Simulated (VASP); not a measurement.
# Al16CN15 (a cell with a defect) in VASP: a series of runs, part 2 of 2

VASP 6.6.1. The steps go on from the part before.

### Step 3. Single point, HSE06

POSCAR

```
Al16CN15
1.0
    6.2604711900      0.0000000000      0.0000000000
   -3.1302356000      5.4217270900      0.0000000000
    0.0000000000      0.0000000000     10.0360139400
Al N C
16 15 1
Direct
    0.1666666670      0.3333333330      0.4996149940
    0.3333333330      0.1666666670      0.2496149940
    0.1666666670      0.3333333330      0.9996149940
    0.3333333330      0.1666666670      0.7496149940
    0.1666666670      0.8333333330      0.4996149940
    0.3333333330      0.6666666670      0.2496149940
    0.1666666670      0.8333333330      0.9996149940
    0.3333333330      0.6666666670      0.7496149940
    0.6666666670      0.3333333330      0.4996149940
    0.8333333330      0.1666666670      0.2496149940
    0.6666666670      0.3333333330      0.9996149940
    0.8333333330      0.1666666670      0.7496149940
    0.6666666670      0.8333333330      0.4996149940
    0.8333333330      0.6666666670      0.2496149940
    0.6666666670      0.8333333330      0.9996149940
    0.8333333330      0.6666666670      0.7496149940
    0.1666666670      0.3333333330      0.1903850060
    0.3333333330      0.1666666670      0.4403850060
    0.1666666670      0.3333333330      0.6903850060
    0.3333333330      0.1666666670      0.9403850060
    0.1666666670      0.8333333330      0.1903850060
    0.1666666670      0.8333333330      0.6903850060
    0.3333333330      0.6666666670      0.9403850060
    0.6666666670      0.3333333330      0.1903850060
    0.8333333330      0.1666666670      0.4403850060
    0.6666666670      0.3333333330      0.6903850060
    0.8333333330      0.1666666670      0.9403850060
    0.6666666670      0.8333333330      0.1903850060
    0.8333333330      0.6666666670      0.4403850060
    0.6666666670      0.8333333330      0.6903850060
    0.8333333330      0.6666666670      0.9403850060
    0.3333333330      0.6666666670      0.4403850060
```

INCAR.step1

```
SYSTEM = Al16CN15
ALGO = Normal ; EDIFF = 1E-5
ENCUT = 520 ; GGA = PE
ISIF = 2 ; ISMEAR = -1
LASPH = .True. ; LCHARG = .False.
LREAL = Auto ; LUSENCCL = .False.
LWAVE = .True. ; NBANDS = 86
NELECT = 128.0 ; NELM = 100
PREC = Accurate ; SIGMA = 0.01
```

INCAR.step2

```
SYSTEM = Al16CN15
ALGO = Normal ; EDIFF = 1E-6
ENCUT = 520 ; GGA = PE
HFSCREEN = 0.2079 ; ISIF = 2
ISMEAR = -1 ; ISTART = 1
LASPH = .True. ; LCHARG = .False.
LHFCALC = .True. ; LREAL = Auto
LUSENCCL = .False. ; LWAVE = .False.
NBANDS = 86 ; NELECT = 128.0
NELM = 100 ; PREC = Accurate
PRECFOCK = Fast ; SIGMA = 0.01
```

KPOINTS

```
k-points
0
Gamma
  1 1 1
  0 0 0
```

Potentials or basis: VASP PAW PBE potentials, release 64 (Al, N, C).

Run with:

```bash
cat potpaw_PBE.64/Al/POTCAR potpaw_PBE.64/N/POTCAR potpaw_PBE.64/C/POTCAR > POTCAR
cp INCAR.step1 INCAR
mpirun -np 1 vasp_gam > vasp.out
cp INCAR.step2 INCAR
mpirun -np 1 vasp_gam > vasp.out
```

OUTCAR:

```text
SYSTEM = Al16CN15
   EDIFF = 1E-6
   ENCUT = 520
   GGA = PE
   HFSCREEN = 0.2079
   ISIF = 2
   ISMEAR = -1
   ISTART = 1
   LASPH = .True.
   LHFCALC = .True.
   LREAL = Auto
   NELECT = 128.0
   NELM = 100
   PREC = Accurate
   PRECFOCK = Fast

 ion  position               nearest neighbor table
   1  0.167  0.333  0.500-  18 1.90  25 1.90  32 1.90  19 1.91   2 3.09   4 3.09  10 3.09  12 3.09
                             6 3.09   8 3.09  13 3.13  13 3.13   9 3.13   9 3.13   5 3.13   5 3.13
   2  0.333  0.167  0.250-  17 1.90  24 1.90  21 1.90  18 1.91   1 3.09   3 3.09   9 3.09  11 3.09
                             5 3.09   7 3.09  14 3.13  14 3.13  10 3.13  10 3.13   6 3.13   6 3.13
   3  0.167  0.333  1.000-  20 1.90  27 1.90  23 1.90  17 1.91   2 3.09   4 3.09  10 3.09  12 3.09
                             6 3.09   8 3.09  15 3.13  15 3.13  11 3.13  11 3.13   7 3.13   7 3.13
   4  0.333  0.167  0.750-  19 1.90  26 1.90  22 1.90  20 1.91   1 3.09   3 3.09   9 3.09  11 3.09
                             5 3.09   7 3.09  16 3.13  16 3.13  12 3.13  12 3.13   8 3.13   8 3.13
   5  0.167  0.833  0.500-  32 1.90  29 1.90  18 1.90  22 1.91   6 3.09   8 3.09  14 3.09  16 3.09
[... 279 lines left out ...]
      3     -10.3024      2.00000
      4      -9.5324      2.00000
      5      -9.4963      2.00000
      6      -9.4963      2.00000
[... 68 lines left out ...]
     75      12.4316      0.00000
     76      12.4762      0.00000
 [bands above 76 left out]

------------------------ aborting loop because EDIFF is reached ----------------------------------------

  FORCE on cell =-STRESS in cart. coord.  units (eV):
  Direction    XX          YY          ZZ          XY          YZ          ZX
  --------------------------------------------------------------------------------------
  -------------------------------------------------------------------------------------
  Total       13.9770454     13.9770454    -11.7971256     -0.0000000      0.0000000      0.0000000
  in kB       65.7385362     65.7385362    -55.4856726     -0.0000001      0.0000000      0.0000000
  external PRESSURE =      25.3304666 kB  Pullay stress =       0.0000000 kB

 VOLUME and BASIS-vectors are now :
 -----------------------------------------------------------------------------
  energy-cutoff  :      520.00
  volume of cell :      340.65
      direct lattice vectors                 reciprocal lattice vectors
     6.260471190  0.000000000  0.000000000     0.159732386  0.092221536 -0.000000000
    -3.130235600  5.421727090  0.000000000     0.000000000  0.184443072  0.000000000
     0.000000000  0.000000000 10.036013940     0.000000000 -0.000000000  0.099641153

 POSITION                                       TOTAL-FORCE (eV/Angst)
 -----------------------------------------------------------------------------------
      0.00000      1.80724      5.01414        -0.000000      0.599925     -0.807836
      1.56512      0.90362      2.50514        -0.141248     -0.081549      0.201097
      0.00000      1.80724     10.03215         0.000000     -0.112364     -0.069270
      1.56512      0.90362      7.52315        -0.248549     -0.143500     -0.620767
     -1.56512      4.51811      5.01414         0.519550     -0.299962     -0.807836
     -0.00000      3.61448      2.50514        -0.000000     -0.000000      0.661816
[... 24 lines left out ...]
      3.13024      3.61448      9.43772         0.000000     -0.190557      0.296794
     -0.00000      3.61448      4.41971        -0.000000     -0.000000      0.619973
 -----------------------------------------------------------------------------------
    total drift:                                0.000001      0.000003      0.074996

  FREE ENERGIE OF THE ION-ELECTRON SYSTEM (eV)
  ---------------------------------------------------
  free  energy   TOTEN  =      -258.8756732044 eV

  energy  without entropy=     -258.8756732044  energy(sigma->0) =     -258.87567320
```

OSZICAR.step1:

```text
N       E                     dE             d eps       ncg     rms          rms(c)
DAV:   1     0.916633629109E+03    0.91663E+03   -0.68682E+04   172   0.143E+03
DAV:   2    -0.166360267131E+03   -0.10830E+04   -0.10005E+04   226   0.311E+02
DAV:   3    -0.259871189614E+03   -0.93511E+02   -0.92490E+02   208   0.973E+01
DAV:   4    -0.261653971260E+03   -0.17828E+01   -0.17790E+01   192   0.151E+01
DAV:   5    -0.261684248386E+03   -0.30277E-01   -0.30265E-01   208   0.194E+00    0.360E+01
DAV:   6    -0.217356423928E+03    0.44328E+02   -0.18217E+02   200   0.368E+01    0.123E+01
DAV:   7    -0.217318213812E+03    0.38210E-01   -0.72821E+00   192   0.723E+00    0.865E+00
DAV:   8    -0.217269546021E+03    0.48668E-01   -0.72970E-01   200   0.359E+00    0.125E+00
DAV:   9    -0.217248612598E+03    0.20933E-01   -0.19400E-01   208   0.135E+00    0.767E-01
DAV:  10    -0.217249255206E+03   -0.64261E-03   -0.14783E-02   200   0.424E-01    0.376E-01
DAV:  11    -0.217251734596E+03   -0.24794E-02   -0.42406E-03   192   0.230E-01    0.118E-01
DAV:  12    -0.217251998842E+03   -0.26425E-03   -0.52886E-04   200   0.991E-02    0.886E-02
DAV:  13    -0.217251966551E+03    0.32291E-04   -0.56475E-04   200   0.844E-02    0.400E-02
DAV:  14    -0.217251965697E+03    0.85413E-06   -0.77542E-05   184   0.357E-02
   1 F= -.21725197E+03 E0= -.21725197E+03  d E =-.314318E-11
```

Wall time 96 s (1 × NVIDIA H100 80GB with 1 thread of Intel Xeon Platinum 8481C at 2.70GHz (Sapphire Rapids), shared host); peak memory 1.3 GiB.

What came out:

```
Free energy   : -258.8757 eV
Largest force : 1.426 eV/Å
```

Forces on the atoms (eV/Å):
```
Al   0.000  0.600 -0.808
Al  -0.141 -0.082  0.201
Al   0.000 -0.112 -0.069
Al  -0.249 -0.143 -0.621
Al   0.520 -0.300 -0.808
Al   0.000  0.000  0.662
Al  -0.097  0.056 -0.069
Al   0.000  0.000 -1.426
Al   0.000  0.000 -0.746
Al   0.141 -0.082  0.201
Al   0.000  0.000 -0.191
Al   0.249 -0.143 -0.621
Al  -0.520 -0.300 -0.808
Al   0.000  0.163  0.201
Al   0.097  0.056 -0.069
Al   0.000  0.287 -0.621
N    0.000 -0.452 -0.596
N   -0.177 -0.102  0.411
N    0.000 -0.508  1.231
N    0.165  0.095  0.297
N   -0.391  0.226 -0.596
N   -0.440  0.254  1.231
N    0.000  0.000  0.312
N    0.000  0.000  0.019
N    0.177 -0.102  0.411
N    0.000  0.000  0.612
N   -0.165  0.095  0.297
N    0.391  0.226 -0.596
N    0.000  0.205  0.411
N    0.440  0.254  1.231
N    0.000 -0.191  0.297
C    0.000  0.000  0.620
```

Caveat: the k points lie up to 1.16 Å⁻¹ apart; the cell carries a net charge on a neutralising background, which shifts energy and pressure; the cell is charged against a uniform background, so pressure and absolute levels hang on convention; the PAW data sets were made with another functional, which shifts forces and pressure a little.
